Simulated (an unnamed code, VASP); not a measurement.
**SiC (Moissanite 3C) in two plane-wave programs**

One calculation is typed for both programs; each brings its own data sets. How far apart do they land? The structure shown comes from an earlier run, which isn't shown and may have moved the atoms alone.

Calculated with the unnamed code; plane waves, with VASP 6.6.1 beside it; LDA.

## (1) Starting point

Symmetry: F-43m, No. 216, cubic system. Conventional cell: a = 4.313 Å, b = 4.313 Å, c = 4.313 Å, α = 90.00°, β = 90.00°, γ = 90.00°. Nearest to Si lie 4 C at 1.87 Å. Nearest to C lie 4 Si at 1.87 Å. Farther neighbours are not listed.

## (2) the unnamed code: elastic constants, LDA

Unnamed-code runs on norm-conserving files, of PseudoDojo where its log says so.

Elastic constants are differences of stresses under small strains, so they test the stress and the mesh.

Input file input.yaml:

```yaml
crystal:
  lattice:
    - [-2.1567252257, 0.0, 2.1567252257]
    - [0.0, 2.1567252257, 2.1567252257]
    - [-2.1567252257, 2.1567252257, 0.0]
  atoms:
    - { symbol: Si, position: [0.0, 0.0, 0.0] }
    - { symbol: C, position: [0.25, 0.25, 0.25] }
kpoints:
  mp_grid: { grid: [12, 12, 12] }
hamiltonian:
  xc: lda
  pseudopotentials: { kind: nc, accuracy: standard }
scf:
  occupations: { method: fixed }
output:
  forces: true
  stress: true
  eigenvalues: true
elastic:
  mode: relaxed_ion
```

The run is started by

```console
$ dft run input.yaml --threads 4 --pin off --max-ram 8192MiB --backend cpu --events-out ev --progress --plain --runs-dir out
```

The log of the run:

```text
Engine: dft, aarch64-unknown-linux-gnu
Pseudopotentials: kind: nc
Pseudopotential: Si, nc, valence charge 4, recommended cutoff 435.38218 eV (normal), Si.nc.paw (PseudoDojo's, or run here from an input of PseudoDojo's; its table is named by hamiltonian.pseudopotentials.accuracy)
Pseudopotential: C, nc, valence charge 4, recommended cutoff 1115.666836 eV (normal), C.nc.paw (PseudoDojo's, or run here from an input of PseudoDojo's; its table is named by hamiltonian.pseudopotentials.accuracy)
Functional definition: SPW92
  exchange = slater_x
  correlation = pw_c
Crystal: 2 atoms, lattice volume = 20.064 Å³
Basis set: ecut = 1115.666836 eV, 1687 PW (Γ)
Bands: 8, of which v1, the nominal top of the filled ones, is band 4 counted from 1 (3 counted from 0)
Symmetry: 24 space group operations
Space group: F-43m (ITA 216), of the structure as read, at distance tolerance 2.7e-5 Å
k-points: 72 of 1728 (time reversal used)
Non-local potential: Si, projectors of the file, l = 0: 2, l = 1: 2, l = 2: 2
Non-local potential: C, projectors of the file, l = 0: 2, l = 1: 2
Initial density: superposition of atomic densities (chi_scale 0.1, normalization cell, long waves kept (reshape's long-wave potential 0.00 eV rms))
Initial wavefunctions: pseudopotential atomic-orbital guess
Functional: x = slater, c = lda
SCF iter   1: F=—  HF=-282.485286 eV  |F-HF|=—  |Δ(HF+E_count)|=         —  Δρ=1.50e-1  dr2=5.35e0  ethr=3.10e-3  ⟨swp⟩=4.6  Hψ=4119  notcnv=0  defer=129
preconditioner: auto → none  [insulator: Δε(μ)=3.453 eV  Ē_g=15.007 eV  n_scr=0 (ndim 8)  ℏωp=23.4 eV  f_vac=0.000  ε∞_Penn≈3.4]
SCF iter   2: F=—  HF=-280.834951 eV  |F-HF|=—  |Δ(HF+E_count)|=    1.65e0  Δρ=5.07e-2  dr2=3.26e-1  ethr=3.10e-3  ⟨swp⟩=3.1  Hψ=1897  notcnv=0  defer=129
SCF iter   3: F=—  HF=-280.742827 eV  |F-HF|=—  |Δ(HF+E_count)|=   9.21e-2  Δρ=1.93e-2  dr2=3.78e-2  ethr=3.10e-3  ⟨swp⟩=2.5  Hψ=1101  notcnv=0  defer=131
SCF iter   4: F=—  HF=-280.733855 eV  |F-HF|=—  |Δ(HF+E_count)|=   8.97e-3  Δρ=1.09e-3  dr2=1.11e-4  ethr=4.72e-4  ⟨swp⟩=1.9  Hψ=686  notcnv=0  defer=135
SCF iter   5: F=—  HF=-280.733895 eV  |F-HF|=—  |Δ(HF+E_count)|=   4.08e-5  Δρ=1.70e-4  dr2=2.28e-6  ethr=1.39e-6  ⟨swp⟩=2.1  Hψ=921  notcnv=0  defer=136
SCF iter   6: F=—  HF=-280.733895 eV  |F-HF|=—  |Δ(HF+E_count)|=   3.41e-7  Δρ=2.12e-5  dr2=4.65e-8  ethr=2.85e-8  ⟨swp⟩=2.0  Hψ=795  notcnv=0  defer=2
SCF iter   7: F=—  HF=-280.733895 eV  |F-HF|=—  |Δ(HF+E_count)|=   8.53e-8  Δρ=2.23e-6  dr2=3.65e-10  ethr=5.82e-10  ⟨swp⟩=1.9  Hψ=783  notcnv=0
SCF iter   8: F=—  HF=-280.733895 eV  |F-HF|=—  |Δ(HF+E_count)|=  1.03e-10  Δρ=1.25e-7  dr2=1.83e-12  ethr=4.56e-12  ⟨swp⟩=2.2  Hψ=862  notcnv=0
SCF iter   9: F=-280.733895 eV  HF=-280.733895 eV  |F-HF|=1.71e-13  |Δ(HF+E_count)|=  3.41e-13  Δρ=2.37e-8  dr2=4.01e-14  ethr=1.00e-12  ⟨swp⟩=6.2  Hψ=3201  notcnv=0
SCF 1 converged in 9 iterations: F = -280.733895 eV  dr2 = 4.01e-14
Crystal: 2 atoms, lattice volume = 19.984 Å³
Symmetry: 8 space group operations
k-points: 163 of 1728 (time reversal used)
Initial density: handed on by an earlier stage of this run
Initial wavefunctions: those handed on with the density
iter 1 solved again at ethr=3.74e-6 eV; its pass at ethr=3.10e-3 eV (dr2=2.99e-4 eV) is discarded
SCF iter   1: F=—  HF=-280.732592 eV  |F-HF|=—  |Δ(HF+E_count)|=         —  Δρ=1.16e-3  dr2=3.07e-4  ethr=3.74e-6  ⟨swp⟩=3.0  Hψ=9902  notcnv=0  defer=322
preconditioner: auto → none  [insulator: Δε(μ)=1.273 eV  Ē_g=14.256 eV  n_scr=0 (ndim 8)  ℏωp=23.5 eV  f_vac=0.000  ε∞_Penn≈3.7]
SCF iter   2: F=—  HF=-280.732497 eV  |F-HF|=—  |Δ(HF+E_count)|=   9.49e-5  Δρ=3.26e-4  dr2=1.69e-5  ethr=3.74e-6  ⟨swp⟩=2.3  Hψ=2085  notcnv=0  defer=286
SCF iter   3: F=—  HF=-280.732493 eV  |F-HF|=—  |Δ(HF+E_count)|=   4.59e-6  Δρ=1.18e-4  dr2=1.96e-6  ethr=2.11e-7  ⟨swp⟩=2.3  Hψ=1926  notcnv=0  defer=3
SCF iter   4: F=—  HF=-280.732492 eV  |F-HF|=—  |Δ(HF+E_count)|=   5.90e-7  Δρ=1.68e-5  dr2=2.76e-8  ethr=2.45e-8  ⟨swp⟩=1.9  Hψ=1697  notcnv=0  defer=1
SCF iter   5: F=—  HF=-280.732492 eV  |F-HF|=—  |Δ(HF+E_count)|=   1.29e-7  Δρ=1.26e-6  dr2=1.79e-10  ethr=3.45e-10  ⟨swp⟩=1.7  Hψ=1558  notcnv=0
SCF iter   6: F=—  HF=-280.732492 eV  |F-HF|=—  |Δ(HF+E_count)|=  1.34e-11  Δρ=1.95e-7  dr2=4.48e-12  ethr=2.23e-12  ⟨swp⟩=2.5  Hψ=1951  notcnv=0
SCF iter   7: F=-280.732492 eV  HF=-280.732492 eV  |F-HF|=1.71e-13  |Δ(HF+E_count)|=  6.82e-13  Δρ=1.31e-8  dr2=1.30e-14  ethr=1.00e-12  ⟨swp⟩=3.4  Hψ=5295  notcnv=0
SCF 2 converged in 7 iterations: F = -280.732492 eV  dr2 = 1.30e-14
Crystal: 2 atoms, lattice volume = 20.144 Å³
iter 1 solved again at ethr=1.37e-10 eV; its pass at ethr=3.10e-3 eV (dr2=1.09e-8 eV) is discarded
SCF iter   1: F=—  HF=-280.734476 eV  |F-HF|=—  |Δ(HF+E_count)|=         —  Δρ=8.66e-6  dr2=1.35e-8  ethr=1.37e-10  ⟨swp⟩=2.5  Hψ=9928  notcnv=0  defer=179
[...]
SCF iter   1: F=—  HF=-280.733833 eV  |F-HF|=—  |Δ(HF+E_count)|=         —  Δρ=1.28e-4  dr2=2.83e-6  ethr=3.49e-8  ⟨swp⟩=1.7  Hψ=16041  notcnv=0  defer=1
SCF iter   2: F=—  HF=-280.733832 eV  |F-HF|=—  |Δ(HF+E_count)|=   1.40e-6  Δρ=3.78e-5  dr2=1.75e-7  ethr=3.49e-8  ⟨swp⟩=2.1  Hψ=3145  notcnv=0
SCF iter   3: F=—  HF=-280.733832 eV  |F-HF|=—  |Δ(HF+E_count)|=   3.39e-7  Δρ=8.06e-6  dr2=4.40e-9  ethr=2.19e-9  ⟨swp⟩=2.2  Hψ=3191  notcnv=0
SCF iter   4: F=—  HF=-280.733832 eV  |F-HF|=—  |Δ(HF+E_count)|=  1.74e-10  Δρ=3.50e-7  dr2=8.95e-12  ethr=5.50e-11  ⟨swp⟩=1.0  Hψ=2241  notcnv=0
SCF iter   5: F=—  HF=-280.733832 eV  |F-HF|=—  |Δ(HF+E_count)|=  5.74e-12  Δρ=1.07e-7  dr2=1.46e-12  ethr=1.12e-13 (applied; sched 1.00e-12)  ⟨swp⟩=2.0  Hψ=3368  notcnv=0
SCF iter   6: F=—  HF=-280.733832 eV  |F-HF|=—  |Δ(HF+E_count)|=  2.84e-13  Δρ=4.11e-8  dr2=1.00e-13  ethr=1.83e-14 (applied; sched 1.00e-12)  ⟨swp⟩=2.4  Hψ=3240  notcnv=0
SCF iter   7: F=-280.733832 eV  HF=-280.733832 eV  |F-HF|=0.00e0  |Δ(HF+E_count)|=  5.68e-14  Δρ=7.12e-9  dr2=3.12e-15  ethr=1.00e-12  ⟨swp⟩=4.0  Hψ=6692  notcnv=0
SCF 14 converged in 7 iterations: F = -280.733832 eV  dr2 = 3.12e-15
relax step   2: F+E_penalty+E_count = -280.73383195 eV  Δ(F+E_penalty+E_count) = -8.293e-6 eV  max|allowed force component| = 2.117e-8 eV/Å  Δτ_max = 0.0005 Å  (7 SCF iters, accepted)
[...]
relax step   1: F+E_penalty+E_count = -280.73360408 eV  Δ(F+E_penalty+E_count) = +0.000e0 eV  max|allowed force component| = 3.651e-2 eV/Å  Δτ_max = 0.0000 Å  (8 SCF iters, accepted)
[...]
relax step   2: F+E_penalty+E_count = -280.73363725 eV  Δ(F+E_penalty+E_count) = -3.318e-5 eV  max|allowed force component| = 1.215e-6 eV/Å  Δτ_max = 0.0009 Å  (7 SCF iters, accepted)
iter 1 solved again at ethr=1.00e-12 eV; its pass at ethr=3.10e-3 eV (dr2=5.67e-15 eV) is discarded
SCF iter   1: F=—  HF=-280.733637 eV  |F-HF|=—  |Δ(HF+E_count)|=         —  Δρ=7.71e-9  dr2=4.84e-15  ethr=1.00e-12  ⟨swp⟩=2.2  Hψ=16608  notcnv=0
SCF iter   2: F=-280.733637 eV  HF=-280.733637 eV  |F-HF|=1.14e-13  |Δ(HF+E_count)|=    0.00e0  Δρ=3.56e-9  dr2=7.31e-16  ethr=1.00e-12  ⟨swp⟩=4.4  Hψ=6842  notcnv=0
SCF 18 converged in 2 iterations: F = -280.733637 eV  dr2 = 7.31e-16
SCF converged after 9 iterations
Free energy (F): -280.733895 eV
Harris-Foulkes:  -280.733895 eV  (|F-HF|=1.71e-13)
Internal energy: -280.733895 eV  (E = F + TS)
E sigma→0 (E₀):  -280.733895 eV
Fermi energy:    9.642327 eV
--- Per-component energies (eV) ---
  E_band       = 29.545633
  E_kinetic    = 163.085210
  E_local      = -91.743043  (includes V_loc(G=0)·N_el)
  E_nonlocal   = 7.962941
  E_hartree    = 31.139774
  E_xc         = -103.453734
  E_vxc        = -112.039021  (∫ρ·V_xc dr)
  E_ewald      = -287.725042
  E_smearing   = -0.000000  (= −TS)
  E_closure    = 0.000000  (closes the sum)
  Σ components = -280.733895   (vs F -280.733895, Δ=0.00e0)
--- Forces (eV/Å), atoms counted from 1 ---
  atom   1  Si    -0.00000000    -0.00000000     0.00000000
  atom   2  C      0.00000000     0.00000000    -0.00000000
  max |Σ_I F_I| component: 7.40e-17 eV/Å
--- Stress (GPa, compression-positive) ---
        1.978763      -0.000000       0.000000
        0.000000       1.978763       0.000000
        0.000000       0.000000       1.978763
  P = ⅓ Tr σ = 1.9788 GPa (19.788 kbar)
--- Band table (eV; the first three rows and the last of 72) ---
  k-point 0: bands = ["-5.9256", "9.6423", "9.6423", "9.6423", "16.2946", "17.0593", "17.0593", "17.0593"]
  k-point 1: bands = ["-5.7861", "8.9204", "9.5459", "9.5459", "16.4596", "17.2375", "17.2375", "17.2645"]
  k-point 2: bands = ["-5.3713", "7.2661", "9.3077", "9.3077", "16.2273", "17.5801", "17.5801", "18.2170"]
  k-point 71: bands = ["-0.4177", "2.5548", "4.4800", "4.8100", "14.8396", "19.2694", "19.3150", "19.4280"]
--- Elastic constants: 2 strain directions × 4 members + reference (group order 24) ---
  dense FFT box of the reference and of every strained cell: 36×36×36
  strains applied: 11, 23; error gains: componentwise 1.00 (the most a stress slope's error grows in a printed constant), spectral 1.73 (1 for all six strains in a standard setting)
  C = ∂σ_k/∂η_j (tension-positive GPa; Voigt order 11 22 33 23 13 12):
       411.143    148.143    148.143      0.000     -0.000     -0.000
       148.143    411.143    148.143      0.000      0.000      0.000
       148.143    148.143    411.143      0.000     -0.000     -0.000
        -0.000      0.000      0.000    258.047      0.000     -0.000
        -0.000     -0.000      0.000     -0.000    258.047      0.000
         0.000     -0.000      0.000     -0.000      0.000    258.047
  reference stress σ⁰ (GPa):     -1.979     -1.979     -1.979     -0.000     -0.000      0.000
  C* (energy form; C + prestress term) asymmetry max|C*_kj − C*_jk| = 5.684e-14 GPa — a small one proves nothing (zero by symmetry where the batch's group is 432, −43m or m−3m); a large one is finite-difference/SCF noise where every solve meets its electron count
  moduli (Voigt/Reuss/Hill, GPa): K = 235.81/235.81/235.81   G = 207.43/186.32/196.88   E = 462.04   ν = 0.173
  mechanically stable: yes (min eigenvalue of sym C = 258.05 GPa)
  strain η (Voigt 11):  stress-route row diagonal C_11 = 411.14 GPa, energy-path curvature d²(F+E_count+ΔE)/dδ²/Ω₀ = 411.12 GPa
    cells at ±δ against ±2δ: C11 411.14 and 411.11 GPa, apart by 0.01 % of the column's largest entry
         δ    σ_11 (GPa)             F (eV)   n_scf  n_hpsi   n_pw
    -4.000e-3      -3.6267        -280.7324924       7   25722   1712   relax 0 steps, max|allowed force component| 8.67e-17 eV/Å
    -2.000e-3      -2.8019        -280.7332987       3   18234   1717   relax 0 steps, max|allowed force component| 4.35e-16 eV/Å
     2.000e-3      -1.1574        -280.7342891       3   18317   1731   relax 0 steps, max|allowed force component| 4.37e-16 eV/Å
     4.000e-3      -0.3378        -280.7344762       5   20896   1731   relax 0 steps, max|allowed force component| 4.16e-17 eV/Å
  strain η (Voigt 23):  stress-route row diagonal C_44 = 258.05 GPa, energy-path curvature d²(F+E_count+ΔE)/dδ²/Ω₀ = 259.03 GPa
    cells at ±δ against ±2δ: C44 258.05 and 258.06 GPa, apart by 0.00 % of the column's largest entry
         δ    σ_23 (GPa)             F (eV)   n_scf  n_hpsi   n_pw
    -4.000e-3      -1.0322        -280.7336373       2   25678   1721   relax 3 steps, max|allowed force component| 3.26e-7 eV/Å
    -2.000e-3      -0.5161        -280.7338319       2   26065   1718   relax 2 steps, max|allowed force component| 5.67e-7 eV/Å
     2.000e-3       0.5161        -280.7338319       2   25677   1718   relax 2 steps, max|allowed force component| 2.12e-8 eV/Å
     4.000e-3       1.0322        -280.7336373       2   25685   1721   relax 2 steps, max|allowed force component| 1.22e-6 eV/Å
```

The job ended after 45 s (4 threads of Arm Neoverse V2, shared host; peak memory 0.48 GiB).

In the SCF lines HF is the Harris–Foulkes energy and dr2 the Hartree energy of the density residual, in eV; the loop may stop once dr2 is under the threshold and the program's other checks hold. Hψ counts applications of the Hamiltonian.

[end of part 1 of 2]

[Lines on the potential files, build, host, timing and source positions are cut from VASP's logs without a mark.]

[Logs are printed without paths, hosts, clocks, repeated set-up lines and the standing remarks that a program may print on its own settings, such as how far it seeks lower states.]

[Hosts, paths, dates, database ids (printed as entryN), source tags and the programs' standing remarks are cut or masked in the printed files.]

[VASP runs that did not converge can be left out without a line of their own.]
